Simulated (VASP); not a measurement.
# LuHg (Pm-3m) in VASP: relaxation of the atoms with r2SCAN

Aim: the relaxation of the atoms of LuHg with r2SCAN.

Program: VASP 6.6.1. These are calculated values, not measurements. Logs are shortened: lines on timing, memory, paths and dates and some standing lists are left out, and cuts for length are marked.

### Step 1. The cell of the first run

Symmetry: Pm-3m, No. 221, cubic system. Conventional cell: a = 3.690 Å, b = 3.690 Å, c = 3.690 Å, α = 90.00°, β = 90.00°, γ = 90.00°. Within 4.2 Å of Lu (site symmetry m-3m) lie 8 Hg at 3.20 Å and 6 Lu at 3.69 Å. Within 4.2 Å of Hg (site symmetry m-3m) lie 8 Lu at 3.20 Å and 6 Hg at 3.69 Å.

### Step 2. Relaxation of the atoms, r2SCAN

POSCAR reads:

```
LuHg
1.0
    3.6899622900      0.0000000000      0.0000000000
    0.0000000000      3.6899622900      0.0000000000
    0.0000000000      0.0000000000      3.6899622900
Lu Hg
1 1
Direct
    0.5000000000      0.5000000000      0.5000000000
    0.0000000000      0.0000000000      0.0000000000
```

INCAR.step1 reads:

```
ALGO = Normal
EDIFF = 1E-4
ENCUT = 520
GGA = PE
ISMEAR = -1
LASPH = True
LCHARG = False
LREAL = False
LWAVE = True
NELM = 80
PREC = Accurate
SIGMA = 0.1
```

INCAR.step2 reads:

```
ALGO = Normal
EDIFF = 1E-7
EDIFFG = -0.01
ENCUT = 520
IBRION = 2
ISIF = 2
ISMEAR = -1
ISTART = 1
LASPH = True
LCHARG = False
LMIXTAU = True
LREAL = False
LWAVE = False
METAGGA = R2SCAN
NELM = 80
NSW = 50
PREC = Accurate
SIGMA = 0.1
```

KPOINTS reads:

```
k-points
0
Gamma
  9 9 9
```

Potentials or basis: VASP PAW PBE potentials, release 64 (Lu, Hg).

The run is started by

```bash
> cat potpaw_PBE.64/Lu/POTCAR potpaw_PBE.64/Hg/POTCAR > POTCAR
> cp INCAR.step1 INCAR
> mpirun -np 1 vasp_std > vasp.out
> cp INCAR.step2 INCAR
> mpirun -np 1 vasp_std > vasp.out
```

OUTCAR:

```text
EDIFF = 1E-7
   EDIFFG = -0.01
   ENCUT = 520
   IBRION = 2
   ISIF = 2
   ISMEAR = -1
   ISTART = 1
   LASPH = True
   LREAL = False
   METAGGA = R2SCAN
   NELM = 80
   NSW = 50
   PREC = Accurate

 ion  position               nearest neighbor table
   1  0.500  0.500  0.500-   2 3.20   2 3.20   2 3.20   2 3.20   2 3.20   2 3.20   2 3.20   2 3.20

   2  0.000  0.000  0.000-   1 3.20   1 3.20   1 3.20   1 3.20   1 3.20   1 3.20   1 3.20   1 3.20

  LATTYP: Found a simple cubic cell.
 ALAT       =     3.6899622900

  Lattice vectors:

 A1 = (   3.6899622900,   0.0000000000,   0.0000000000)
 A2 = (   0.0000000000,   3.6899622900,   0.0000000000)
 A3 = (   0.0000000000,   0.0000000000,   3.6899622900)

Analysis of symmetry for initial positions (statically):
=====================================================================
 Subroutine PRICEL returns:
 Original cell was already a primitive cell.

 Routine SETGRP: Setting up the symmetry group for a
 simple cubic supercell.

 Subroutine GETGRP returns: Found 48 space group operations
 (whereof 48 operations were pure point group operations)
 out of a pool of 48 trial point group operations.

The static configuration has the point symmetry O_h .

Analysis of symmetry for dynamics (positions and initial velocities):
=====================================================================
 Subroutine PRICEL returns:
 Original cell was already a primitive cell.

 Routine SETGRP: Setting up the symmetry group for a
 simple cubic supercell.

 Subroutine GETGRP returns: Found 48 space group operations
 (whereof 48 operations were pure point group operations)
 out of a pool of 48 trial point group operations.

The dynamic configuration has the point symmetry O_h .

 Subroutine INISYM returns: Found 48 space group operations
 (whereof 48 operations are pure point group operations),
 and found     1 'primitive' translations

----------------------------------------------------------------------------------------

                                     Primitive cell

  volume of cell :      50.2419

  direct lattice vectors                    reciprocal lattice vectors
     3.689962290  0.000000000  0.000000000     0.271005480  0.000000000  0.000000000
     0.000000000  3.689962290  0.000000000     0.000000000  0.271005480  0.000000000
     0.000000000  0.000000000  3.689962290     0.000000000  0.000000000  0.271005480

  length of vectors
     3.689962290  3.689962290  3.689962290     0.271005480  0.271005480  0.271005480

  position of ions in fractional coordinates (direct lattice)
     0.500000000  0.500000000  0.500000000
     0.000000000  0.000000000  0.000000000

  ion indices of the primitive-cell ions
   primitive index   ion index
                 1           1
                 2           2

----------------------------------------------------------------------------------------

 KPOINTS: k-points

Automatic generation of k-mesh.
 Grid dimensions read from file:
 generate k-points for:    9    9    9

 Generating k-lattice:

  Cartesian coordinates                     Fractional coordinates (reciprocal lattice)
     0.030111720  0.000000000  0.000000000     0.111111111  0.000000000  0.000000000
     0.000000000  0.030111720  0.000000000     0.000000000  0.111111111  0.000000000
     0.000000000  0.000000000  0.030111720     0.000000000  0.000000000  0.111111111

  Length of vectors
     0.030111720  0.030111720  0.030111720

  Shift w.r.t. Gamma in fractional coordinates (k-lattice)
     0.000000000  0.000000000  0.000000000

 Subroutine IBZKPT returns following result:
 ===========================================

 Found     35 irreducible k-points:

 Following reciprocal coordinates:
            Coordinates               Weight
  0.000000  0.000000  0.000000      1.000000
  0.111111  0.000000  0.000000      6.000000
  0.222222  0.000000  0.000000      6.000000
  0.333333  0.000000  0.000000      6.000000
  0.444444  0.000000  0.000000      6.000000
  0.111111  0.111111  0.000000     12.000000
[... 16 lines left out ...]
  0.333333  0.333333  0.111111     24.000000
  0.444444  0.333333  0.111111     48.000000
 [... further k-points ...]
   k-points           NKPTS =     35   k-points in BZ     NKDIM =     35   number of bands    NBANDS=     22
   number of dos      NEDOS =    301   number of ions     NIONS =      2
   total plane-waves  NPLWV =  21952
   dimension x,y,z NGX =    28 NGY =   28 NGZ =   28
   dimension x,y,z NGXF=    56 NGYF=   56 NGZF=   56
   ions per type =               1   1
   NGX,Y,Z   is equivalent  to a cutoff of  12.61, 12.61, 12.61 a.u.
   NGXF,Y,Z  is equivalent  to a cutoff of  25.23, 25.23, 25.23 a.u.
 SYSTEM =  unknown system
   PREC   = accura    normal or accurate (medium, high low for compatibility)
   ISTART =      1    job   : 0-new  1-cont  2-samecut
   ICHARG =      0    charge: 1-file 2-atom 10-const
   ISPIN  =      1    spin polarized calculation?
   LNONCOLLINEAR =      F non collinear calculations
   LSORBIT =      F    spin-orbit coupling
   LASPH  =      T    aspherical Exc in radial PAW
   ENCUT  =  520.0 eV  38.22 Ry    6.18 a.u.   6.86  6.86  6.86*2*pi/ulx,y,z
   NELM   =     80;   NELMIN=  2; NELMDL=  0     # of ELM steps
   EDIFF  = 0.1E-06   stopping-criterion for ELM
   LREAL  =      F    real-space projection
   EDIFFG = -.1E-01   stopping-criterion for IOM
   NSW    =     50    number of steps for IOM
   IBRION =      2    ionic relax: 0-MD 1-quasi-New 2-CG
   NFREE  =      1    steps in history (QN), initial steepest desc. (CG)
   ISIF   =      2    stress and relaxation
   ISYM   =      2    0-nonsym 1-usesym 2-fastsym
   POTIM  = 0.5000    time-step for ionic-motion
   TEBEG  =    0.0;   TEEND  =   0.0 temperature during run
   PSTRESS=    0.0 pullay stress
   NELECT =      37.0000    total number of electrons
   NUPDOWN=      -1.0000    fix difference up-down
   EMIN   =  10.00;   EMAX   =-10.00  energy-range for DOS
   EFERMI =   0.00;   METHOD = LEGACY
   ISMEAR =    -1;   SIGMA  =   0.10  broadening in eV -4-tet -1-fermi 0-gaus
   EFERMI_NEDOS =   21; number of points for ismear=-14 and -15
   IALGO  =     38    algorithm
   IMIX   =      4    mixing-type and parameters
     AMIX     =   0.40;   BMIX     =  1.00
     AMIX_MAG =   1.60;   BMIX_MAG =  1.00
  volume/ion in A,a.u.               =      25.12       169.52
  Fermi-wavevector in a.u.,A,eV,Ry     =   1.478382  2.793738 29.737095  2.185615
  Thomas-Fermi vector in A             =   2.592670
   LORBIT       =      0    0 simple, 1 ext, 2 COOP (PROOUT), +10 PAW based schemes
   METAGGA = R2SCAN    functional components
   LHFCALC =     F    Hartree Fock is set to
   AEXX    =    0.0000 exact exchange contribution
   IVDW    =     0    specifies the selected vdW correction
   LEPSILON=     F    determine dielectric tensor
   LRPA    =     F    only Hartree local field effects (RPA)
 conjugate gradient relaxation of ions
 non-spin polarized calculation
  energy-cutoff  :      520.00
  volume of cell :       50.24
 maximum number of plane-waves:      1369
 NGX is ok and might be reduce to    28
   NGX = 13   NGY = 13   NGZ = 13

 number of electron      36.9999985 magnetization

 Free energy of the ion-electron system (eV)
  ---------------------------------------------------
  ext. energy  EPLUGINS =         0.00000000
  ---------------------------------------------------
  free energy    TOTEN  =       -88.46646624 eV

  energy without entropy =      -88.42910355  energy(sigma->0) =      -88.44778489

 E-fermi :   3.2320     XC(G=0): -11.9638

 val. band max:        3.1933100595   @ k =   0.3333   0.2222   0.2222
 cond. band min:       3.3136913335   @ k =   0.3333   0.2222   0.0000
 fundamental gap:      0.1203812740
 Fermi energy:         3.2319675685

 k-point     1 :       0.0000    0.0000    0.0000
  band No.  band energies     occupation
      1     -55.6883      2.00000
      2     -25.6072      2.00000
      3     -25.6072      2.00000
      4     -25.6072      2.00000
      5      -5.6739      2.00000
      6      -4.9757      2.00000
[... 14 lines left out ...]
     21       7.6314      0.00000
     22       7.6314      0.00000

 k-point     2 :       0.1111    0.0000    0.0000
  band No.  band energies     occupation
      1     -55.6878      2.00000
      2     -25.6239      2.00000
      3     -25.6060      2.00000
      4     -25.6060      2.00000
      5      -5.4942      2.00000
      6      -4.9607      2.00000
[... 14 lines left out ...]
     21       6.5002      0.00000
     22       6.8135      0.00000

 k-point     3 :       0.2222    0.0000    0.0000
  band No.  band energies     occupation
      1     -55.6867      2.00000
      2     -25.6659      2.00000
      3     -25.6030      2.00000
      4     -25.6030      2.00000
      5      -5.0625      2.00000
      6      -4.9224      2.00000
[... 14 lines left out ...]
     21       5.5964      0.00000
     22       6.5150      0.00000

 k-point     4 :       0.3333    0.0000    0.0000
  band No.  band energies     occupation
      1     -55.6853      2.00000
      2     -25.7131      2.00000
      3     -25.5995      2.00000
      4     -25.5995      2.00000
      5      -4.8783      2.00000
      6      -4.7980      2.00000
[... 14 lines left out ...]
     21       4.9609      0.00000
     22       7.2521      0.00000

 k-point     5 :       0.4444    0.0000    0.0000
  band No.  band energies     occupation
      1     -55.6844      2.00000
      2     -25.7437      2.00000
      3     -25.5973      2.00000
      4     -25.5973      2.00000
      5      -4.8493      2.00000
      6      -4.6891      2.00000
[... 417 lines left out ...]
 k-point    22 :       0.4444    0.2222    0.1111
  band No.  band energies     occupation
      1     -55.6824      2.00000
      2     -25.7328      2.00000
      3     -25.6497      2.00000
      4     -25.6071      2.00000
      5      -4.8015      2.00000
      6      -4.7280      2.00000
[... 14 lines left out ...]
     21       5.3455      0.00000
     22       6.7169      0.00000

 k-point    23 :       0.3333    0.3333    0.1111
  band No.  band energies     occupation
      1     -55.6819      2.00000
      2     -25.6992      2.00000
      3     -25.6953      2.00000
      4     -25.6054      2.00000
      5      -4.8750      2.00000
      6      -4.7325      2.00000
[... 14 lines left out ...]
     21       5.4002      0.00000
     22       6.5146      0.00000

 k-point    24 :       0.4444    0.3333    0.1111
  band No.  band energies     occupation
      1     -55.6811      2.00000
      2     -25.7260      2.00000
      3     -25.6932      2.00000
      4     -25.6026      2.00000
      5      -4.9435      2.00000
      6      -4.7318      2.00000
[... 14 lines left out ...]
     21       5.9236      0.00000
     22       6.5695      0.00000

 [... further k-points ...]
[... 5 lines left out ...]
  --------------------------------------------------------------------------------------
  -------------------------------------------------------------------------------------
  Total       -1.2032940     -1.2032940     -1.2032940     -0.0000000      0.0000000     -0.0000000
  in kB      -38.3721883    -38.3721883    -38.3721883     -0.0000000      0.0000000     -0.0000000
  external PRESSURE =     -38.3721883 kB  Pullay stress =       0.0000000 kB

 VOLUME and BASIS-vectors are now :
 -----------------------------------------------------------------------------
  energy-cutoff  :      520.00
  volume of cell :       50.24
      direct lattice vectors                 reciprocal lattice vectors
     3.689962290  0.000000000  0.000000000     0.271005480  0.000000000  0.000000000
     0.000000000  3.689962290  0.000000000     0.000000000  0.271005480  0.000000000
     0.000000000  0.000000000  3.689962290     0.000000000  0.000000000  0.271005480

 POSITION                                       TOTAL-FORCE (eV/Angst)
 -----------------------------------------------------------------------------------
      1.84498      1.84498      1.84498         0.000000      0.000000      0.000000
      0.00000      0.00000      0.00000         0.000000      0.000000      0.000000
 -----------------------------------------------------------------------------------
    total drift:                                0.000000      0.000000      0.000000

  FREE ENERGIE OF THE ION-ELECTRON SYSTEM (eV)
  ---------------------------------------------------
  free  energy   TOTEN  =       -88.4664662355 eV

  energy  without entropy=      -88.4291035495  energy(sigma->0) =      -88.44778489

 reached required accuracy - stopping structural energy minimisation
```

It took 3.9 min on 1 thread of Intel Xeon 8259CL, shared host; peak memory 0.21 GiB.

What came out:

```yaml
Free_energy: -88.4665 eV
Pressure_after_relaxing: -3.8 GPa
Band_gap_on_the_k_mesh: zero (an odd number of electrons rules out a gap without spin polarisation)
```

Final structure:
```
Lu Hg
1.0
     3.68996    0.00000    0.00000
     0.00000    3.68996    0.00000
     0.00000    0.00000    3.68996
Lu Hg
1 1
Direct
  0.50000 0.50000 0.50000
  0.00000 0.00000 0.00000
```

Levels at points of the mesh, in eV from the Fermi level:
```
           k point  band 17  band 18  band 19  band 20  band 21  band 22
(0.00, 0.00, 0.00)    -6.04     0.59     0.59     4.40     4.40     4.40
```

Caveat: the relaxation stopped at its first step, so nothing moved; the PAW data sets were made with another functional, which shifts forces and pressure a little; spin-orbit coupling is left out, which moves the levels of the heavy elements.

The gap in the log of VASP goes by the Fermi energy; the results here count the filled bands.